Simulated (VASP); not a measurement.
# NaCa3 (P1) in VASP: further runs, part 2 of 2

VASP 6.6.1. The steps go on from the part before.

## 3. Single point, r2SCAN

This run uses another cell than the first one, of 40.80 Å³/atom, 1.005 times its volume.

Input file POSCAR:

```
NaCa3
1.0
    0.0000000000      4.3373300000      4.3373300000
    4.3373300000      0.0000000000      4.3373300000
    4.3373300000      4.3373300000      0.0000000000
Na Ca
1 3
Direct
    0.0279500000      0.9899900000      0.9993900000
    0.2253600000      0.2475800000      0.2609300000
    0.7192600000      0.7536900000      0.7284800000
    0.4741200000      0.4967400000      0.5543000000
```

Input file INCAR.step1:

```
SYSTEM = NaCa3
PREC = Accurate
ENCUT = 520
ISMEAR = 1
SIGMA = 0.1
LREAL = .FALSE.
LASPH = .TRUE.
NELM = 100
NBANDS = 26
GGA = PE
ALGO = Normal
EDIFF = 1E-4
LWAVE = .TRUE.
LCHARG = .FALSE.
```

Input file INCAR.step2:

```
SYSTEM = NaCa3
PREC = Accurate
ENCUT = 520
EDIFF = 1E-6
ISMEAR = 1
SIGMA = 0.1
LREAL = .FALSE.
LASPH = .TRUE.
NELM = 100
ALGO = Normal
ISIF = 2
LWAVE = .FALSE.
LCHARG = .FALSE.
METAGGA = R2SCAN
LMIXTAU = .TRUE.
NBANDS = 26
ISTART = 1
```

Input file KPOINTS:

```
regular mesh
0
G
  3 3 3
  0 0 0
```

Potentials or basis: VASP PAW PBE potentials, release 64 (Na_pv, Ca_sv).

Launch:

```console
$ cat potpaw_PBE.64/Na_pv/POTCAR potpaw_PBE.64/Ca_sv/POTCAR > POTCAR
$ cp INCAR.step1 INCAR
$ mpirun -np 1 vasp_std > vasp.out
$ cp INCAR.step2 INCAR
$ mpirun -np 1 vasp_std > vasp.out
```

OUTCAR:

```text
SYSTEM = NaCa3
   PREC = Accurate
   ENCUT = 520
   EDIFF = 1E-6
   ISMEAR = 1
   LREAL = .FALSE.
   LASPH = .TRUE.
   NELM = 100
   ISIF = 2
   METAGGA = R2SCAN
   ISTART = 1

 ion  position               nearest neighbor table
   1  0.028  0.990  0.999-
   2  0.225  0.248  0.261-
   3  0.719  0.754  0.728-
   4  0.474  0.497  0.554-

  LATTYP: Found a face centered cubic cell.
 ALAT       =     8.6746600000

  Lattice vectors:

 A1 = (   0.0000000000,   4.3373300000,   4.3373300000)
 A2 = (   4.3373300000,   0.0000000000,   4.3373300000)
 A3 = (   4.3373300000,   4.3373300000,   0.0000000000)

Analysis of symmetry for initial positions (statically):
=====================================================================
 Subroutine PRICEL returns:
 Original cell was already a primitive cell.

 Routine SETGRP: Setting up the symmetry group for a
 face centered cubic supercell.

 Subroutine GETGRP returns: Found  1 space group operations
 (whereof  1 operations were pure point group operations)
 out of a pool of 48 trial point group operations.

The static configuration has the point symmetry C_1 .

Analysis of symmetry for dynamics (positions and initial velocities):
=====================================================================
 Subroutine PRICEL returns:
 Original cell was already a primitive cell.

 Routine SETGRP: Setting up the symmetry group for a
 face centered cubic supercell.

 Subroutine GETGRP returns: Found  1 space group operations
 (whereof  1 operations were pure point group operations)
 out of a pool of 48 trial point group operations.

The dynamic configuration has the point symmetry C_1 .

 Subroutine INISYM returns: Found  1 space group operations
 (whereof  1 operations are pure point group operations),
 and found     1 'primitive' translations
[... 103 lines left out ...]
   ISMEAR =     1;   SIGMA  =   0.10  broadening in eV -4-tet -1-fermi 0-gaus
   EFERMI_NEDOS =   21; number of points for ismear=-14 and -15
   IALGO  =     38    algorithm
   IMIX   =      4    mixing-type and parameters
     AMIX     =   0.40;   BMIX     =  1.00
     AMIX_MAG =   1.60;   BMIX_MAG =  1.00
  volume/ion in A,a.u.               =      40.80       275.32
  Fermi-wavevector in a.u.,A,eV,Ry     =   0.998258  1.886435 13.558473  0.996520
  Thomas-Fermi vector in A             =   2.130470
   LORBIT       =      0    0 simple, 1 ext, 2 COOP (PROOUT), +10 PAW based schemes
   METAGGA = R2SCAN    functional components
   LHFCALC =     F    Hartree Fock is set to
   AEXX    =    0.0000 exact exchange contribution
   IVDW    =     0    specifies the selected vdW correction
   LEPSILON=     F    determine dielectric tensor
   LRPA    =     F    only Hartree local field effects (RPA)
 non-spin polarized calculation
 Methfessel and Paxton  Order N= 1 SIGMA  =   0.10
  energy-cutoff  :      520.00
  volume of cell :      163.19
 maximum number of plane-waves:      4477
 NGX is ok and might be reduce to    48
   NGX = 23   NGY = 23   NGZ = 23

 number of electron      36.9999998 magnetization

 Free energy of the ion-electron system (eV)
  ---------------------------------------------------
  ext. energy  EPLUGINS =         0.00000000
  ---------------------------------------------------
  free energy    TOTEN  =       -23.84310800 eV

  energy without entropy =      -23.83244650  energy(sigma->0) =      -23.83955416

 E-fermi :   1.7471     XC(G=0):  -7.9535

 val. band max:        1.5977000192   @ k =  -0.3333   0.3333  -0.3333
 cond. band min:       1.7662755040   @ k =   0.3333   0.0000   0.3333
 fundamental gap:      0.1685754848
 Fermi energy:         1.7470714873

 k-point     1 :       0.0000    0.0000    0.0000
  band No.  band energies     occupation
      1     -42.2887      2.00000
      2     -42.2819      2.00000
      3     -42.1693      2.00000
      4     -23.7161      2.00000
      5     -23.7103      2.00000
      6     -23.7071      2.00000
[... 395 lines left out ...]
     25       3.8465      0.00000
     26       4.0585      0.00000

------------------------ aborting loop because EDIFF is reached ----------------------------------------

  FORCE on cell =-STRESS in cart. coord.  units (eV):
  Direction    XX          YY          ZZ          XY          YZ          ZX
  --------------------------------------------------------------------------------------
  -------------------------------------------------------------------------------------
  Total        0.8631615      0.5118540      1.0441060      0.2531935      0.1656003      0.3010386
  in kB        8.4743275      5.0252691     10.2508001      2.4857976      1.6258268      2.9555296
  external PRESSURE =       7.9167989 kB  Pullay stress =       0.0000000 kB

 VOLUME and BASIS-vectors are now :
 -----------------------------------------------------------------------------
  energy-cutoff  :      520.00
  volume of cell :      163.19
      direct lattice vectors                 reciprocal lattice vectors
     0.000000000  4.337330000  4.337330000    -0.115278293  0.115278293  0.115278293
     4.337330000  0.000000000  4.337330000     0.115278293 -0.115278293  0.115278293
     4.337330000  4.337330000  0.000000000     0.115278293  0.115278293 -0.115278293

 POSITION                                       TOTAL-FORCE (eV/Angst)
 -----------------------------------------------------------------------------------
      8.62860      4.45591      4.41514         0.077375     -0.287167     -0.215972
      2.20558      2.10920      2.05130         0.173641      0.258252      0.020599
      6.42866      6.27933      6.38867         0.354833      0.662492      0.298390
      4.55871      4.46060      4.21094        -0.605849     -0.633577     -0.103017
 -----------------------------------------------------------------------------------
    total drift:                               -0.003227     -0.012308      0.003875

  FREE ENERGIE OF THE ION-ELECTRON SYSTEM (eV)
  ---------------------------------------------------
  free  energy   TOTEN  =       -23.8431079963 eV

  energy  without entropy=      -23.8324464972  energy(sigma->0) =      -23.83955416
```

OUTCAR.step1:

```text
SYSTEM = NaCa3
   PREC = Accurate
   ENCUT = 520
   ISMEAR = 1
   LREAL = .FALSE.
   LASPH = .TRUE.
[... 622 lines left out ...]
      2.20558      2.10920      2.05130         0.162894      0.237030      0.016397
      6.42866      6.27933      6.38867         0.317497      0.594590      0.280236
      4.55871      4.46060      4.21094        -0.555699     -0.581045     -0.097783
 -----------------------------------------------------------------------------------
    total drift:                               -0.001146     -0.001276     -0.000443

  FREE ENERGIE OF THE ION-ELECTRON SYSTEM (eV)
  ---------------------------------------------------
  free  energy   TOTEN  =        -6.4360585200 eV

  energy  without entropy=       -6.4246514459  energy(sigma->0) =       -6.43225616
```

OSZICAR.step1:

```text
N       E                     dE             d eps       ncg     rms          rms(c)
DAV:   1     0.356103512126E+03    0.35610E+03   -0.17353E+04   728   0.134E+03
DAV:   2     0.165612707675E+02   -0.33954E+03   -0.33547E+03   734   0.399E+02
DAV:   3    -0.390888752833E+01   -0.20470E+02   -0.20181E+02  1296   0.857E+01
DAV:   4    -0.636186612545E+01   -0.24530E+01   -0.24486E+01  1200   0.206E+01
DAV:   5    -0.649341191926E+01   -0.13155E+00   -0.13149E+00  1118   0.443E+00    0.359E+00
DAV:   6    -0.644207676822E+01    0.51335E-01   -0.15526E-01  1008   0.266E+00    0.210E+00
DAV:   7    -0.643667683695E+01    0.53999E-02   -0.69999E-02   926   0.183E+00    0.406E-01
DAV:   8    -0.643608722198E+01    0.58961E-03   -0.68147E-03  1078   0.664E-01    0.769E-02
DAV:   9    -0.643605852002E+01    0.28702E-04   -0.70703E-04  1062   0.149E-01
   1 F= -.64360585E+01 E0= -.64322562E+01  d E =-.114071E-01
```

Run time: 2.4 min. Hardware: 1 thread of Intel Xeon 6975P-C (Granite Rapids), shared host; peak memory 0.36 GiB.

Results:

- Free energy: -23.8431 eV
- Pressure: 0.8 GPa
- Largest force: 0.883 eV/Å

Forces on the atoms (eV/Å):
```
Na   0.077 -0.287 -0.216
Ca   0.174  0.258  0.021
Ca   0.355  0.662  0.298
Ca  -0.606 -0.634 -0.103
```

Stress tensor (GPa, compression positive):
```
0.85 0.25 0.30
0.25 0.50 0.16
0.30 0.16 1.03
```

Caveat: the k points lie up to 0.42 Å⁻¹ apart; the PAW data sets were made with another functional, which shifts forces and pressure a little.

## 4. Single point, r2SCAN

This run uses another cell than the first one, of 40.80 Å³/atom, 1.005 times its volume.

Edit POSCAR of step 3 so:

```diff
@@ -11,2 +11,2 @@
     0.7192600000      0.7536900000      0.7284800000
-    0.4741200000      0.4967400000      0.5543000000
+    0.4735436085      0.4973163915      0.5548763915
```

Input file INCAR.step1:

```
SYSTEM = NaCa3
ALGO = Normal
EDIFF = 1E-4
ENCUT = 520
GGA = PE
ISMEAR = 1
LASPH = .TRUE.
LCHARG = .FALSE.
LREAL = .FALSE.
LWAVE = .TRUE.
NBANDS = 26
NELM = 60
PREC = Accurate
SIGMA = 0.1
```

Input file INCAR.step2:

```
SYSTEM = NaCa3
ALGO = Normal
EDIFF = 1E-7
ENCUT = 520
ISIF = 2
ISMEAR = 1
ISTART = 1
LASPH = .TRUE.
LCHARG = .FALSE.
LMIXTAU = .TRUE.
LREAL = .FALSE.
LWAVE = .FALSE.
METAGGA = R2SCAN
NBANDS = 26
NELM = 60
PREC = Accurate
SIGMA = 0.1
```

Input file KPOINTS:

```
k-points
0
G
  3 3 3
  0 0 0
```

Launch:

```console
$ cat potpaw_PBE.64/Na_pv/POTCAR potpaw_PBE.64/Ca_sv/POTCAR > POTCAR
$ cp INCAR.step1 INCAR
$ mpirun -np 1 vasp_std > vasp.out
$ cp INCAR.step2 INCAR
$ mpirun -np 1 vasp_std > vasp.out
```

Run time: 2.7 min. Hardware: 1 thread of Intel Xeon 6975P-C (Granite Rapids), shared host; peak memory 0.37 GiB.

The run converged. Its results:

| Item | Value |
| --- | --- |
| Free energy | -23.8400 eV |
| Pressure | 0.8 GPa |
| Largest force | 0.892 eV/Å |

Forces in eV/Å, atoms in the order of the input:
```
Na   0.078 -0.287 -0.216
Ca   0.179  0.259  0.019
Ca   0.361  0.663  0.302
Ca  -0.618 -0.635 -0.105
```

Stress tensor (GPa, compression positive):
```
0.84 0.25 0.30
0.25 0.51 0.16
0.30 0.16 1.03
```

Levels at points of the mesh, in eV from the Fermi level:
```
           k point  band 17  band 18  band 19  band 20  band 21  band 22
(0.00, 0.00, 0.00)     0.32     0.37     0.41     0.47     0.56     0.86
```

Caveat: the k points lie up to 0.42 Å⁻¹ apart; the PAW data sets were made with another functional, which shifts forces and pressure a little.

## 5. Single point, r2SCAN

This run uses another cell than the first one, of 40.80 Å³/atom, 1.005 times its volume.

Edit POSCAR of step 4 so:

```diff
@@ -11,2 +11,2 @@
     0.7192600000      0.7536900000      0.7284800000
-    0.4735436085      0.4973163915      0.5548763915
+    0.4746963915      0.4961636085      0.5537236085
```

Input file INCAR.step1:

```
SYSTEM = NaCa3
PREC     = Accurate       ! precision mode
ENCUT    = 520            ! plane-wave cutoff, eV
ISMEAR   = 1              ! smearing method
SIGMA    = 0.1            ! smearing width, eV
LREAL    = .False.        ! projectors in reciprocal space
LASPH    = .True.         ! aspherical terms in the spheres
NELM     = 80             ! most SCF steps
NBANDS   = 26             ! bands
GGA      = PE             ! functional
ALGO     = Normal         ! electronic algorithm
EDIFF    = 1E-4           ! SCF threshold, eV
LWAVE    = .True.         ! write WAVECAR
LCHARG   = .False.        ! write CHGCAR
```

Input file INCAR.step2:

```
SYSTEM = NaCa3
PREC     = Accurate       ! precision mode
ENCUT    = 520            ! plane-wave cutoff, eV
EDIFF    = 1E-7           ! SCF threshold, eV
ISMEAR   = 1              ! smearing method
SIGMA    = 0.1            ! smearing width, eV
LREAL    = .False.        ! projectors in reciprocal space
LASPH    = .True.         ! aspherical terms in the spheres
NELM     = 80             ! most SCF steps
ALGO     = Normal         ! electronic algorithm
ISIF     = 2              ! what is computed and relaxed
LWAVE    = .False.        ! write WAVECAR
LCHARG   = .False.        ! write CHGCAR
METAGGA  = R2SCAN         ! meta-GGA
LMIXTAU  = .True.       
NBANDS   = 26             ! bands
ISTART   = 1
```

Input file KPOINTS:

```
regular mesh
0
Gamma
  3 3 3
  0 0 0
```

Launch:

```console
$ cat potpaw_PBE.64/Na_pv/POTCAR potpaw_PBE.64/Ca_sv/POTCAR > POTCAR
$ cp INCAR.step1 INCAR
$ mpirun -np 1 vasp_std > vasp.out
$ cp INCAR.step2 INCAR
$ mpirun -np 1 vasp_std > vasp.out
```

It took 2.7 min on 1 thread of Intel Xeon 6975P-C (Granite Rapids), shared host; peak memory 0.36 GiB.

Results (log left out):

- Free energy: -23.8461 eV
- Pressure: 0.8 GPa
- Largest force: 0.873 eV/Å

Forces in eV/Å, atoms in the order of the input:
```
Na   0.077 -0.287 -0.216
Ca   0.168  0.258  0.022
Ca   0.349  0.662  0.295
Ca  -0.594 -0.633 -0.101
```

Stress tensor (GPa, compression positive):
```
0.85 0.24 0.30
0.24 0.49 0.16
0.30 0.16 1.02
```

Levels at points of the mesh, in eV from the Fermi level:
```tsv
k point	band 17	band 18	band 19	band 20	band 21	band 22
(0.00, 0.00, 0.00)	0.32	0.38	0.41	0.48	0.56	0.86
```

Caveat: the k points lie up to 0.42 Å⁻¹ apart; the PAW data sets were made with another functional, which shifts forces and pressure a little.
